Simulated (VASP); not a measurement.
# Na3BrO (Pm-3m) in VASP: notebook

Runs on Na3BrO. Level: PBEsol. Tasks: single point, relaxation of cell and atoms.

Program: VASP 6.6.1. These are calculated values, not measurements. Logs are shortened: lines on timing, memory, paths and dates and some standing lists are left out, and cuts for length are marked.

## (1) The crystal as given

The structure is cubic, space group Pm-3m (No. 221). Conventional cell: a = 4.542 Å, b = 4.542 Å, c = 4.542 Å, α = 90.00°, β = 90.00°, γ = 90.00°. Na (site symmetry 4/mmm) is surrounded by 2 O at 2.27 Å. Br (site symmetry m-3m) is surrounded by 12 Na at 3.21 Å. O (site symmetry m-3m) has 6 Na at 2.27 Å as nearest neighbours.

The cell comes from a database or a generator and needn't be the stable form of this composition.

## (2) Single point, PBEsol

The input, INCAR:

```
  ALGO = Normal
  EDIFF = 1E-6
  ENCUT = 520
  GGA = PS
  ISIF = 2
  ISMEAR = -1
  LASPH = True
  LCHARG = False
  LREAL = False
  LWAVE = False
  NBANDS = 25
  NELM = 100
  PREC = Accurate
  SIGMA = 0.05
```

The input, KPOINTS:

```
k-points
0
Gamma
  5 5 5
```

The input, POSCAR:

```
Na3BrO
1.0
    4.5420406003      0.0000000000      0.0000000000
    0.0000000000      4.5420406003      0.0000000000
    0.0000000000      0.0000000000      4.5420406003
Na Br O
3 1 1
Direct
    0.0000000000      0.5000000000      0.5000000000
    0.5000000000      0.0000000000      0.5000000000
    0.5000000000      0.5000000000      0.0000000000
    0.0000000000      0.0000000000      0.0000000000
    0.5000000000      0.5000000000      0.5000000000
```

Potentials or basis: VASP PAW PBE potentials, release 64 (Na_pv, Br, O).

On the command line:

```
$ cat potpaw_PBE.64/Na_pv/POTCAR potpaw_PBE.64/Br/POTCAR potpaw_PBE.64/O/POTCAR > POTCAR
$ mpirun -np 1 vasp_std > vasp.out
```

OUTCAR:

```text
EDIFF = 1E-6
   ENCUT = 520
   GGA = PS
   ISIF = 2
   ISMEAR = -1
   LASPH = True
   LREAL = False
   NELM = 100
   PREC = Accurate

 ion  position               nearest neighbor table
   1  0.000  0.500  0.500-   5 2.27   5 2.27
   2  0.500  0.000  0.500-   5 2.27   5 2.27
   3  0.500  0.500  0.000-   5 2.27   5 2.27
   4  0.000  0.000  0.000-
   5  0.500  0.500  0.500-   1 2.27   2 2.27   3 2.27   3 2.27   2 2.27   1 2.27

  LATTYP: Found a simple cubic cell.
 ALAT       =     4.5420406003

  Lattice vectors:

 A1 = (   4.5420406003,   0.0000000000,   0.0000000000)
 A2 = (   0.0000000000,   4.5420406003,   0.0000000000)
 A3 = (   0.0000000000,   0.0000000000,   4.5420406003)

Analysis of symmetry for initial positions (statically):
=====================================================================
 Subroutine PRICEL returns:
 Original cell was already a primitive cell.

 Routine SETGRP: Setting up the symmetry group for a
 simple cubic supercell.

 Subroutine GETGRP returns: Found 48 space group operations
 (whereof 48 operations were pure point group operations)
 out of a pool of 48 trial point group operations.

The static configuration has the point symmetry O_h .

Analysis of symmetry for dynamics (positions and initial velocities):
=====================================================================
 Subroutine PRICEL returns:
 Original cell was already a primitive cell.

 Routine SETGRP: Setting up the symmetry group for a
 simple cubic supercell.

 Subroutine GETGRP returns: Found 48 space group operations
 (whereof 48 operations were pure point group operations)
 out of a pool of 48 trial point group operations.

The dynamic configuration has the point symmetry O_h .

 Subroutine INISYM returns: Found 48 space group operations
 (whereof 48 operations are pure point group operations),
 and found     1 'primitive' translations

----------------------------------------------------------------------------------------

                                     Primitive cell

  volume of cell :      93.7029

  direct lattice vectors                    reciprocal lattice vectors
     4.542040600  0.000000000  0.000000000     0.220165359  0.000000000  0.000000000
     0.000000000  4.542040600  0.000000000     0.000000000  0.220165359  0.000000000
     0.000000000  0.000000000  4.542040600     0.000000000  0.000000000  0.220165359
[... 75 lines left out ...]
   EDIFF  = 0.1E-05   stopping-criterion for ELM
   LREAL  =      F    real-space projection
   EDIFFG = 0.1E-04   stopping-criterion for IOM
   NSW    =      0    number of steps for IOM
   IBRION =     -1    ionic relax: 0-MD 1-quasi-New 2-CG
   NFREE  =      0    steps in history (QN), initial steepest desc. (CG)
   ISIF   =      2    stress and relaxation
   ISYM   =      2    0-nonsym 1-usesym 2-fastsym
   POTIM  = 0.5000    time-step for ionic-motion
   TEBEG  =    0.0;   TEEND  =   0.0 temperature during run
   PSTRESS=    0.0 pullay stress
   NELECT =      34.0000    total number of electrons
   NUPDOWN=      -1.0000    fix difference up-down
   EMIN   =  10.00;   EMAX   =-10.00  energy-range for DOS
   EFERMI =   0.00;   METHOD = LEGACY
   ISMEAR =    -1;   SIGMA  =   0.05  broadening in eV -4-tet -1-fermi 0-gaus
   EFERMI_NEDOS =   21; number of points for ismear=-14 and -15
   IALGO  =     38    algorithm
   IMIX   =      4    mixing-type and parameters
     AMIX     =   0.40;   BMIX     =  1.00
     AMIX_MAG =   1.60;   BMIX_MAG =  1.00
  volume/ion in A,a.u.               =      18.74       126.47
  Fermi-wavevector in a.u.,A,eV,Ry     =   1.167661  2.206559 18.550623  1.363432
  Thomas-Fermi vector in A             =   2.304158
   LORBIT       =      0    0 simple, 1 ext, 2 COOP (PROOUT), +10 PAW based schemes
   GGA     = PS    functional components
   LHFCALC =     F    Hartree Fock is set to
   AEXX    =    0.0000 exact exchange contribution
   IVDW    =     0    specifies the selected vdW correction
   LEPSILON=     F    determine dielectric tensor
   LRPA    =     F    only Hartree local field effects (RPA)
 non-spin polarized calculation
  energy-cutoff  :      520.00
  volume of cell :       93.70
 maximum number of plane-waves:      2542
 NGX is ok and might be reduce to    36
   NGX = 17   NGY = 17   NGZ = 17

 number of electron      33.9999945 magnetization

 Free energy of the ion-electron system (eV)
  ---------------------------------------------------
  ext. energy  EPLUGINS =         0.00000000
  ---------------------------------------------------
  free energy    TOTEN  =       -18.17992444 eV

  energy without entropy =      -18.17992444  energy(sigma->0) =      -18.17992444

 E-fermi :   1.9556     XC(G=0):  -8.6490

 val. band max:        0.9341027102   @ k =   0.0000   0.0000   0.0000
 cond. band min:       2.8532539694   @ k =   0.0000   0.0000   0.0000
 fundamental gap:      1.9191512591
 Fermi energy:         1.9555685287

 k-point     1 :       0.0000    0.0000    0.0000
  band No.  band energies     occupation
      1     -21.1691      2.00000
      2     -21.1691      2.00000
      3     -21.1691      2.00000
      4     -21.1340      2.00000
      5     -21.1340      2.00000
      6     -21.1340      2.00000
[... 269 lines left out ...]
     24      10.6162      0.00000
     25      12.1240      0.00000

------------------------ aborting loop because EDIFF is reached ----------------------------------------

  FORCE on cell =-STRESS in cart. coord.  units (eV):
  Direction    XX          YY          ZZ          XY          YZ          ZX
  --------------------------------------------------------------------------------------
  -------------------------------------------------------------------------------------
  Total        0.0865528      0.0865528      0.0865528      0.0000000      0.0000000     -0.0000000
  in kB        1.4799209      1.4799209      1.4799209      0.0000000      0.0000000     -0.0000000
  external PRESSURE =       1.4799209 kB  Pullay stress =       0.0000000 kB

 VOLUME and BASIS-vectors are now :
 -----------------------------------------------------------------------------
  energy-cutoff  :      520.00
  volume of cell :       93.70
      direct lattice vectors                 reciprocal lattice vectors
     4.542040600  0.000000000  0.000000000     0.220165359  0.000000000  0.000000000
     0.000000000  4.542040600  0.000000000     0.000000000  0.220165359  0.000000000
     0.000000000  0.000000000  4.542040600     0.000000000  0.000000000  0.220165359

 POSITION                                       TOTAL-FORCE (eV/Angst)
 -----------------------------------------------------------------------------------
      0.00000      2.27102      2.27102         0.000000      0.000000      0.000000
      2.27102      0.00000      2.27102         0.000000      0.000000      0.000000
      2.27102      2.27102      0.00000         0.000000      0.000000      0.000000
      0.00000      0.00000      0.00000         0.000000      0.000000      0.000000
      2.27102      2.27102      2.27102         0.000000      0.000000      0.000000
 -----------------------------------------------------------------------------------
    total drift:                                0.000000      0.000000      0.000000

  FREE ENERGIE OF THE ION-ELECTRON SYSTEM (eV)
  ---------------------------------------------------
  free  energy   TOTEN  =       -18.1799244448 eV

  energy  without entropy=      -18.1799244442  energy(sigma->0) =      -18.17992444
```

stdout:

```text
POSCAR found type information on POSCAR NaBrO
 POSCAR found :  3 types and       5 ions
 scaLAPACK will be used
 -----------------------------------------------------------------------------
|                                                                             |
|                                                                             |
|     You enforced a specific xc type in the INCAR file but a different       |
|     I HOPE YOU KNOW WHAT YOU ARE DOING!                                     |
|                                                                             |
 -----------------------------------------------------------------------------

 LDA part: xc-table for (Slater+PW92), standard interpolation
 POSCAR, INCAR and KPOINTS ok, starting setup
 FFT: planning ... GRIDC
 FFT: planning ... GRID_SOFT
 FFT: planning ... GRID
 WAVECAR not read
 entering main loop
```

Run time: 12 s. Hardware: 1 thread of Intel Xeon 6975P-C (Granite Rapids), shared host; peak memory 0.2 GiB.

What came out:

```yaml
Free_energy: -18.1799 eV
Pressure: 0.1 GPa
Band_gap_on_the_k_mesh: 1.92 eV, direct
```

Levels at points of the mesh, in eV from the valence-band top:
| k point | band 14 | band 15 | band 16 | band 17 | band 18 | band 19 | band 20 | band 21 |
| --- | --- | --- | --- | --- | --- | --- | --- | --- |
| (0.00, 0.00, 0.00) | -2.71 | 0.00 | 0.00 | 0.00 | 1.92 | 4.86 | 4.86 | 9.02 |

Caveat: the PAW data sets were made with another functional, which shifts forces and pressure a little.

## (3) Relaxation of cell and atoms, PBEsol

This run uses another cell than the first one, of 18.63 Å³/atom, 0.994 times its volume.

The input, INCAR:

```
SYSTEM = Na3BrO
ALGO = Normal ; EDIFF = 1E-6
EDIFFG = -0.01 ; ENCUT = 600
GGA = PS ; IBRION = 2
ISIF = 3 ; ISMEAR = -1
LASPH = .True. ; LCHARG = .False.
LREAL = .False. ; LWAVE = .False.
NELM = 100 ; NSW = 80
PREC = Accurate ; SIGMA = 0.05
```

The input, KPOINTS:

```
k-points
0
Gamma
  5 5 5
  0 0 0
```

POSCAR, as its differences from that of step 2:

```diff
@@ -2,5 +2,5 @@
 1.0
-    4.5420406003      0.0000000000      0.0000000000
-    0.0000000000      4.5420406003      0.0000000000
-    0.0000000000      0.0000000000      4.5420406003
+    4.5331300000      0.0000000000      0.0000000000
+    0.0000000000      4.5331300000      0.0000000000
+    0.0000000000      0.0000000000      4.5331300000
 Na Br O
```

Potentials or basis: VASP PAW PBE potentials, release 64 (Na_pv, Br, O).

On the command line:

```
$ cat potpaw_PBE.64/Na_pv/POTCAR potpaw_PBE.64/Br/POTCAR potpaw_PBE.64/O/POTCAR > POTCAR
$ mpirun -np 1 vasp_std > vasp.out
```

It took 19 s on 1 thread of Intel Xeon 6975P-C (Granite Rapids), shared host; peak memory 0.21 GiB.

The run converged. Its results:

| Item | Value |
| --- | --- |
| Free energy | -18.1815 eV |
| Relaxed volume | 18.80 Å³/atom |
| Relaxed cell | a = 4.547 Å, b = 4.547 Å, c = 4.547 Å, α = 90.00°, β = 90.00°, γ = 90.00° |
| Space group after relaxing (to 0.05 Å) | Pm-3m (No. 221) |
| Energy gained by relaxing | 0.2 meV/atom |
| Ionic steps | 3 |
| Pressure after relaxing | 0.0 GPa |
| Band gap on the k mesh | 1.91 eV, direct |

Step by step:
| step | energy change (eV) | largest force (eV/Å) | pressure (GPa) | volume (Å³) |
| --- | --- | --- | --- | --- |
| 1 | 0.0000 | 0.0000 | 0.32 | 93.15 |
| 2 | -0.0007 | 0.0000 | 0.13 | 93.66 |
| 3 | -0.0009 | 0.0000 | -0.01 | 94.01 |

Final structure:
```
Na Br O
1.0
     4.54705    0.00000    0.00000
     0.00000    4.54705    0.00000
     0.00000    0.00000    4.54705
Na Br O
3 1 1
Direct
  0.00000 0.50000 0.50000
  0.50000 0.00000 0.50000
  0.50000 0.50000 0.00000
  0.00000 0.00000 0.00000
  0.50000 0.50000 0.50000
```

Levels at points of the mesh, in eV from the valence-band top:
```tsv
k point	band 15	band 16	band 17	band 18	band 19	band 20
(0.00, 0.00, 0.00)	0.00	0.00	0.00	1.91	4.86	4.86
```

Caveat: the PAW data sets were made with another functional, which shifts forces and pressure a little.
